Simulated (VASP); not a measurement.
# Ti2Ag (I4/mmm) in VASP: notebook

Ti2Ag is run at these levels: PBEsol; tasks: single point.

All numbers are computed with VASP 6.6.1; they aren't measurements. Logs are shortened: lines on timing, memory, paths and dates and some standing lists are left out, and cuts for length are marked.

## (1) The cell of the first run

It takes space group I4/mmm (No. 139, tetragonal). The conventional cell has a = 2.828 Å, b = 2.828 Å, c = 11.758 Å, α = 90.00°, β = 90.00°, γ = 90.00°. Within 3.6 Å of Ti (site symmetry 4mm) lie 8 Ti at 2.73 to 2.83 Å and 4 Ag at 2.84 Å. Ag (site symmetry 4/mmm) has 4 Ag at 2.83 Å and 8 Ti at 2.84 Å within 3.7 Å.

## (2) Single point, PBEsol

The input, INCAR:

```
PREC = Accurate
ENCUT = 520
EDIFF = 1E-6
ISMEAR = 0
SIGMA = 0.1
LREAL = F
LASPH = T
NELM = 80
ALGO = Fast
ISIF = 2
LWAVE = F
LCHARG = F
GGA = PS
NBANDS = 24
```

The input, KPOINTS:

```
Automatic mesh
0
Gamma
  20 20 20
```

The input, POSCAR:

```
Ti2Ag
1.0
   -1.4140613932      1.4140613932      5.8789732934
    1.4140613932     -1.4140613932      5.8789732934
    1.4140613932      1.4140613932     -5.8789732934
Ti Ag
2 1
Direct
    0.3288257599      0.3288257599      0.0000000000
    0.6711742401      0.6711742401      0.0000000000
    0.0000000000      0.0000000000      0.0000000000
```

Potentials or basis: VASP PAW PBE potentials, release 64 (Ti_sv, Ag).

The run is started by

```sh
cat potpaw_PBE.64/Ti_sv/POTCAR potpaw_PBE.64/Ag/POTCAR > POTCAR
mpirun -np 1 vasp_std > vasp.out
```

OUTCAR:

```text
PREC = Accurate
   ENCUT = 520
   EDIFF = 1E-6
   ISMEAR = 0
   LREAL = F
   LASPH = T
   NELM = 80
   ISIF = 2
   GGA = PS

 ion  position               nearest neighbor table
   1  0.329  0.329  0.000-   2 2.73   2 2.73   2 2.73   2 2.73   3 2.84   3 2.84   3 2.84   3 2.84

   2  0.671  0.671  0.000-   1 2.73   1 2.73   1 2.73   1 2.73   3 2.84   3 2.84   3 2.84   3 2.84

   3  0.000  0.000  0.000-   2 2.84   2 2.84   2 2.84   1 2.84   2 2.84   1 2.84   1 2.84   1 2.84

  LATTYP: Found a body centered tetragonal cell.
 ALAT       =     2.8281227864
 C/A-ratio  =     4.1575092296

  Lattice vectors:

 A1 = (  -1.4140613932,   1.4140613932,   5.8789732934)
 A2 = (   1.4140613932,  -1.4140613932,   5.8789732934)
 A3 = (   1.4140613932,   1.4140613932,  -5.8789732934)

Analysis of symmetry for initial positions (statically):
=====================================================================
 Subroutine PRICEL returns:
 Original cell was already a primitive cell.

 Routine SETGRP: Setting up the symmetry group for a
 body centered tetragonal supercell.

 Subroutine GETGRP returns: Found 16 space group operations
 (whereof 16 operations were pure point group operations)
 out of a pool of 16 trial point group operations.

The static configuration has the point symmetry D_4h.

Analysis of symmetry for dynamics (positions and initial velocities):
=====================================================================
 Subroutine PRICEL returns:
 Original cell was already a primitive cell.

 Routine SETGRP: Setting up the symmetry group for a
 body centered tetragonal supercell.

 Subroutine GETGRP returns: Found 16 space group operations
 (whereof 16 operations were pure point group operations)
 out of a pool of 16 trial point group operations.

The dynamic configuration has the point symmetry D_4h.

 Subroutine INISYM returns: Found 16 space group operations
 (whereof 16 operations are pure point group operations),
 and found     1 'primitive' translations

----------------------------------------------------------------------------------------

                                     Primitive cell

  volume of cell :      47.0217

  direct lattice vectors                    reciprocal lattice vectors
    -1.414061393  1.414061393  5.878973293     0.000000000  0.353591437  0.085048864
     1.414061393 -1.414061393  5.878973293     0.353591437  0.000000000  0.085048864
[... 87 lines left out ...]
   EDIFF  = 0.1E-05   stopping-criterion for ELM
   LREAL  =      F    real-space projection
   EDIFFG = 0.1E-04   stopping-criterion for IOM
   NSW    =      0    number of steps for IOM
   IBRION =     -1    ionic relax: 0-MD 1-quasi-New 2-CG
   NFREE  =      0    steps in history (QN), initial steepest desc. (CG)
   ISIF   =      2    stress and relaxation
   ISYM   =      2    0-nonsym 1-usesym 2-fastsym
   POTIM  = 0.5000    time-step for ionic-motion
   TEBEG  =    0.0;   TEEND  =   0.0 temperature during run
   PSTRESS=    0.0 pullay stress
   NELECT =      35.0000    total number of electrons
   NUPDOWN=      -1.0000    fix difference up-down
   EMIN   =  10.00;   EMAX   =-10.00  energy-range for DOS
   EFERMI =   0.00;   METHOD = LEGACY
   ISMEAR =     0;   SIGMA  =   0.10  broadening in eV -4-tet -1-fermi 0-gaus
   EFERMI_NEDOS =   21; number of points for ismear=-14 and -15
   IALGO  =     68    algorithm
   IMIX   =      4    mixing-type and parameters
     AMIX     =   0.40;   BMIX     =  1.00
     AMIX_MAG =   1.60;   BMIX_MAG =  1.00
  volume/ion in A,a.u.               =      15.67       105.77
  Fermi-wavevector in a.u.,A,eV,Ry     =   1.483650  2.803692 29.949387  2.201218
  Thomas-Fermi vector in A             =   2.597285
   LORBIT       =      0    0 simple, 1 ext, 2 COOP (PROOUT), +10 PAW based schemes
   GGA     = PS    functional components
   LHFCALC =     F    Hartree Fock is set to
   AEXX    =    0.0000 exact exchange contribution
   IVDW    =     0    specifies the selected vdW correction
   LEPSILON=     F    determine dielectric tensor
   LRPA    =     F    only Hartree local field effects (RPA)
 non-spin polarized calculation
 RMM-DIIS sequential band-by-band and
 Gauss-broadening in eV      SIGMA  =   0.10
  energy-cutoff  :      520.00
  volume of cell :       47.02
 maximum number of plane-waves:      1292
 NGX is ok and might be reduce to    48
   NGX = 23   NGY = 23   NGZ = 23

 number of electron      35.0000002 magnetization

 Free energy of the ion-electron system (eV)
  ---------------------------------------------------
  ext. energy  EPLUGINS =         0.00000000
  ---------------------------------------------------
  free energy    TOTEN  =       -20.16964015 eV

  energy without entropy =      -20.15887156  energy(sigma->0) =      -20.16425585

 E-fermi :   9.5364     XC(G=0): -12.4059

 val. band max:        9.5359502138   @ k =  -0.2500  -0.3000   0.0500
 cond. band min:       9.5365694300   @ k =  -0.2500  -0.4000   0.1500
 fundamental gap:      0.0006192163
 Fermi energy:         9.5364187696

 k-point     1 :       0.0000    0.0000    0.0000
  band No.  band energies     occupation
      1     -47.0446      2.00000
      2     -46.8744      2.00000
      3     -23.5812      2.00000
      4     -23.1866      2.00000
      5     -23.1866      2.00000
      6     -23.0753      2.00000
[... 637 lines left out ...]
     23      12.4270      0.00000
     24      12.9196      0.00000

 [... further k-points ...]

------------------------ aborting loop because EDIFF is reached ----------------------------------------

  FORCE on cell =-STRESS in cart. coord.  units (eV):
  Direction    XX          YY          ZZ          XY          YZ          ZX
  --------------------------------------------------------------------------------------
  -------------------------------------------------------------------------------------
  Total        2.2680838      2.2680838      2.2952308      0.0000000      0.0000000      0.0000000
  in kB       77.2808094     77.2808094     78.2057966      0.0000000      0.0000000      0.0000000
  external PRESSURE =      77.5891385 kB  Pullay stress =       0.0000000 kB

 VOLUME and BASIS-vectors are now :
 -----------------------------------------------------------------------------
  energy-cutoff  :      520.00
  volume of cell :       47.02
      direct lattice vectors                 reciprocal lattice vectors
    -1.414061393  1.414061393  5.878973293     0.000000000  0.353591437  0.085048864
     1.414061393 -1.414061393  5.878973293     0.353591437  0.000000000  0.085048864
     1.414061393  1.414061393 -5.878973293     0.353591437  0.353591437  0.000000000

 POSITION                                       TOTAL-FORCE (eV/Angst)
 -----------------------------------------------------------------------------------
      0.00000      0.00000      3.86632        -0.000000     -0.000000     -0.012247
      0.00000      0.00000      7.89163         0.000000      0.000000      0.012247
      0.00000      0.00000      0.00000         0.000000      0.000000     -0.000000
 -----------------------------------------------------------------------------------
    total drift:                               -0.000000     -0.000000     -0.000000

  FREE ENERGIE OF THE ION-ELECTRON SYSTEM (eV)
  ---------------------------------------------------
  free  energy   TOTEN  =       -20.1696401472 eV

  energy  without entropy=      -20.1588715563  energy(sigma->0) =      -20.16425585
```

OSZICAR:

```text
N       E                     dE             d eps       ncg     rms          rms(c)
DAV:   1     0.384097319816E+03    0.38410E+03   -0.17599E+04 31360   0.173E+03
DAV:   2     0.147173743108E+02   -0.36938E+03   -0.35959E+03 32920   0.491E+02
DAV:   3    -0.214576508144E+02   -0.36175E+02   -0.35534E+02 56808   0.130E+02
[... 32 lines left out ...]
RMM:  36    -0.201696395736E+02   -0.14381E-05   -0.17099E-05 34573   0.243E-02    0.217E-02
RMM:  37    -0.201696407621E+02   -0.11885E-05   -0.13802E-05 34484   0.226E-02    0.223E-02
RMM:  38    -0.201696414787E+02   -0.71653E-06   -0.11926E-05 34951   0.211E-02    0.220E-02
RMM:  39    -0.201696408901E+02    0.58856E-06   -0.10589E-05 39907   0.210E-02    0.198E-02
RMM:  40    -0.201696401472E+02    0.74295E-06   -0.89268E-06 38357   0.196E-02
   1 F= -.20169640E+02 E0= -.20164256E+02  d E =-.107686E-01
```

stdout:

```text
POSCAR found type information on POSCAR TiAg
 POSCAR found :  2 types and       3 ions
 scaLAPACK will be used
 -----------------------------------------------------------------------------
|                                                                             |
|                                                                             |
[... 43 lines left out ...]
WARNING in EDDRMM: call to ZHEGV failed, returncode =   6  3     15
WARNING in EDDRMM: call to ZHEGV failed, returncode =   6  3      3
WARNING in EDDRMM: call to ZHEGV failed, returncode =   8  4     24
WARNING in EDDRMM: call to ZHEGV failed, returncode =   6  3     10
WARNING in EDDRMM: call to ZHEGV failed, returncode =   6  3     23
WARNING in EDDRMM: call to ZHEGV failed, returncode =   6  3     21
WARNING in EDDRMM: call to ZHEGV failed, returncode =   6  3      5
WARNING in EDDRMM: call to ZHEGV failed, returncode =   8  4      4
```

It took 65 min on 1 thread of Intel Xeon 6975P-C (Granite Rapids), shared host; peak memory 0.9 GiB.

Results:

```
Free energy            : -20.1696 eV
Pressure               : 7.8 GPa
Largest force          : 0.012 eV/Å
Band gap on the k mesh : zero (an odd number of electrons rules out a gap without spin polarisation)
```

Forces on the atoms (eV/Å):
```
Ti   0.000  0.000 -0.012
Ti   0.000  0.000  0.012
Ag   0.000  0.000  0.000
```

Levels at points of the mesh, in eV from the Fermi level:
```
           k point  band 15  band 16  band 17  band 18  band 19  band 20
(0.00, 0.00, 0.00)    -3.42    -1.74    -1.58     0.22     0.57     1.44
(0.50, 0.00, 0.00)    -1.77    -1.08    -0.81     0.00     0.41     0.48
(0.50, 0.50, 0.00)    -1.67    -1.58    -0.86    -0.07     2.28     2.59
(0.50, 0.50, 0.50)    -4.12    -1.59    -1.38     0.04     1.16     1.16
```

Caveat: the cell stands under pressure; the PAW data sets were made with another functional, which shifts forces and pressure a little.

## (3) Single point, PBEsol

This run uses another cell than the first one, of 16.22 Å³/atom.

The input, INCAR:

```
SYSTEM = Ti2Ag
ALGO = Fast ; EDIFF = 1E-6
ENCUT = 520 ; GGA = PS
ISIF = 2 ; ISMEAR = 0
LASPH = .True. ; LCHARG = .True.
LELF = .True. ; LREAL = .False.
LVHAR = .True. ; LWAVE = .False.
NBANDS = 24 ; NELM = 60
PREC = Accurate ; SIGMA = 0.1
```

The input, KPOINTS:

```
k-points
0
Gamma
  20 20 20
  0 0 0
```

The input, POSCAR:

```
Ti2Ag
1.0
   -1.4361787118      1.4361787118      5.8989516972
    1.4361787118     -1.4361787118      5.8989516972
    1.4361787118      1.4361787118     -5.8989516972
Ti Ag
2 1
Direct
    0.3286560368      0.3286560368      0.0000000000
    0.6713439632      0.6713439632      0.0000000000
    0.0000000000      0.0000000000      0.0000000000
```

Potentials or basis: VASP PAW PBE potentials, release 64 (Ti_sv, Ag).

The run is started by

```sh
cat potpaw_PBE.64/Ti_sv/POTCAR potpaw_PBE.64/Ag/POTCAR > POTCAR
mpirun -np 1 vasp_std > vasp.out
```

OUTCAR:

```text
SYSTEM = Ti2Ag
   EDIFF = 1E-6
   ENCUT = 520
   GGA = PS
   ISIF = 2
   ISMEAR = 0
   LASPH = .True.
   LREAL = .False.
   NELM = 60
   PREC = Accurate

 ion  position               nearest neighbor table
   1  0.329  0.329  0.000-   2 2.75   2 2.75   2 2.75   2 2.75   3 2.87   3 2.87   3 2.87   3 2.87

   2  0.671  0.671  0.000-   1 2.75   1 2.75   1 2.75   1 2.75   3 2.87   3 2.87   3 2.87   3 2.87

   3  0.000  0.000  0.000-   2 2.87   2 2.87   2 2.87   1 2.87   2 2.87   1 2.87   1 2.87   1 2.87
[... 846 lines left out ...]

  FORCE on cell =-STRESS in cart. coord.  units (eV):
  Direction    XX          YY          ZZ          XY          YZ          ZX
  --------------------------------------------------------------------------------------
  -------------------------------------------------------------------------------------
  Total        0.8187742      0.8187742      0.8676317      0.0000000     -0.0000000      0.0000000
  in kB       26.9539811     26.9539811     28.5623668      0.0000000     -0.0000000      0.0000000
  external PRESSURE =      27.4901097 kB  Pullay stress =       0.0000000 kB

 VOLUME and BASIS-vectors are now :
 -----------------------------------------------------------------------------
  energy-cutoff  :      520.00
  volume of cell :       48.67
      direct lattice vectors                 reciprocal lattice vectors
    -1.436178712  1.436178712  5.898951697     0.000000000  0.348146088  0.084760823
     1.436178712 -1.436178712  5.898951697     0.348146088  0.000000000  0.084760823
     1.436178712  1.436178712 -5.898951697     0.348146088  0.348146088  0.000000000

 POSITION                                       TOTAL-FORCE (eV/Angst)
 -----------------------------------------------------------------------------------
      0.00000      0.00000      3.87745         0.000000      0.000000     -0.012866
      0.00000      0.00000      7.92045        -0.000000     -0.000000      0.012866
      0.00000      0.00000      0.00000        -0.000000     -0.000000      0.000000
 -----------------------------------------------------------------------------------
    total drift:                                0.000000      0.000000     -0.000000

  FREE ENERGIE OF THE ION-ELECTRON SYSTEM (eV)
  ---------------------------------------------------
  free  energy   TOTEN  =       -20.2232267464 eV

  energy  without entropy=      -20.2127515416  energy(sigma->0) =      -20.21798914
```

OSZICAR:

```text
N       E                     dE             d eps       ncg     rms          rms(c)
DAV:   1     0.385022356845E+03    0.38502E+03   -0.17595E+04 31192   0.172E+03
DAV:   2     0.147057678867E+02   -0.37032E+03   -0.36082E+03 32896   0.490E+02
DAV:   3    -0.214527596885E+02   -0.36159E+02   -0.35554E+02 56632   0.130E+02
[... 31 lines left out ...]
RMM:  35    -0.202232229862E+02   -0.17901E-05   -0.19876E-05 36115   0.261E-02    0.551E-03
RMM:  36    -0.202232242525E+02   -0.12664E-05   -0.16751E-05 34867   0.242E-02    0.477E-03
RMM:  37    -0.202232252177E+02   -0.96515E-06   -0.13595E-05 36684   0.227E-02    0.380E-03
RMM:  38    -0.202232260457E+02   -0.82802E-06   -0.11274E-05 35192   0.209E-02    0.310E-03
RMM:  39    -0.202232267464E+02   -0.70072E-06   -0.91434E-06 33789   0.192E-02
   1 F= -.20223227E+02 E0= -.20217989E+02  d E =-.104752E-01
```

stdout:

```text
POSCAR found type information on POSCAR TiAg
 POSCAR found :  2 types and       3 ions
 scaLAPACK will be used
 -----------------------------------------------------------------------------
|                                                                             |
|                                                                             |
[... 41 lines left out ...]
WARNING in EDDRMM: call to ZHEGV failed, returncode =   6  3      8
WARNING in EDDRMM: call to ZHEGV failed, returncode =   6  3     12
WARNING in EDDRMM: call to ZHEGV failed, returncode =   6  3     14
WARNING in EDDRMM: call to ZHEGV failed, returncode =   8  4     12
WARNING in EDDRMM: call to ZHEGV failed, returncode =   8  4     14
WARNING in EDDRMM: call to ZHEGV failed, returncode =   8  4     23
WARNING in EDDRMM: call to ZHEGV failed, returncode =   6  3     23
WARNING in EDDRMM: call to ZHEGV failed, returncode =   6  3      5
```

It took 63 min on 1 thread of Intel Xeon 6975P-C (Granite Rapids), shared host; peak memory 0.92 GiB.

What came out:

```yaml
Free_energy: -20.2232 eV
Pressure: 2.7 GPa
Largest_force: 0.013 eV/Å
Band_gap_on_the_k_mesh: zero (an odd number of electrons rules out a gap without spin polarisation)
```

Forces on the atoms (eV/Å):
```
Ti   0.000  0.000 -0.013
Ti   0.000  0.000  0.013
Ag   0.000  0.000  0.000
```

Caveat: the PAW data sets were made with another functional, which shifts forces and pressure a little.
